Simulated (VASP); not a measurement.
Runs of VASP 6.6.1 on EuAl4Si2Rh. Symmetry: P4/mmm, No. 123, tetragonal system. Conventional cell: a = 4.176 Å, b = 4.176 Å, c = 8.289 Å, α = 90.00°, β = 90.00°, γ = 90.00°. Around Eu (site symmetry 4/mmm) lie 8 Si at 3.18 Å and 8 Al at 3.45 Å. Al (site symmetry 2mm) has 2 Rh at 2.51 Å and 2 Si at 2.61 Å and 1 Al at 2.79 Å as nearest neighbours. Si (site symmetry 4mm) has 1 Si at 2.36 Å and 4 Al at 2.61 Å as nearest neighbours. Rh (site symmetry 4/mmm) is surrounded by 8 Al at 2.51 Å. 

| level | potentials or basis | U | k mesh | cutoff (eV) | gap on the mesh (eV) | pressure (GPa) | moment (μB) | largest force (eV/Å) |
| --- | --- | --- | --- | --- | --- | --- | --- | --- |
| r2SCAN | VASP PAW PBE potentials, release 64 (Eu, Al, Si, Rh_pv) | - | 6 × 6 × 3 | 520 | none | -1.2 | 6.80 | 0.08 |
| PBEsol+U | VASP PAW PBE potentials, release 64 (Eu, Al, Si, Rh_pv) | Eu f U = 6.0 eV | 8 × 8 × 4 | 520 | none | (a) | (b) | 0.02 |
| PBEsol+U | VASP PAW PBE potentials, release 64 (Eu, Al, Si, Rh_pv) | Eu f U = 6.0 eV | 6 × 6 × 3 | 700 | none | -1.3 | 7.00 | 0.01 |
| PBEsol+U | VASP PAW PBE potentials, release 64 (Eu, Al, Si, Rh_pv) | Eu f U = 6.0 eV | 6 × 6 × 3 | 600 | none | -1.3 | 7.00 | 0.01 |
| PBEsol+U | VASP PAW PBE potentials, release 64 (Eu, Al, Si, Rh) | Eu f U = 6.0 eV | 6 × 6 × 3 | 500 | none | -1.3 | 7.00 | 0.02 |

Alike in all rows: task electric field gradients; spin collinear, ferromagnetic start; cell as given; smearing fermi-dirac 0.02 eV.

**Question.** Estimate the missing entries.

**Answer.** (a) -1.4; (b) 7.02.

Caveats: the PAW data sets were made with another functional, which shifts forces and pressure a little; spin-orbit coupling is left out, which moves the levels of the heavy elements; without U or exact exchange the f levels are misplaced, which can close gaps and shift moments and volumes (some runs).

A k mesh can miss the band edges, and the runs leave out spin-orbit coupling on Eu, Rh.

A gap of «none» marks a metal or a gap under the smearing width.

The runs don't all hold the same shells in valence.

Runs at the PBE level aren't shown here.

Time and hardware: 5 timed runs behind this (inputs of 8 atoms) took 2.4 to 9.6 min of wall time each (median 4.6 min), on one MPI rank of Intel Xeon 6975P-C (Granite Rapids). Launch command: `mpirun -np 1 vasp_std > vasp.out`. The hosts were shared with other jobs, which can slow a run.
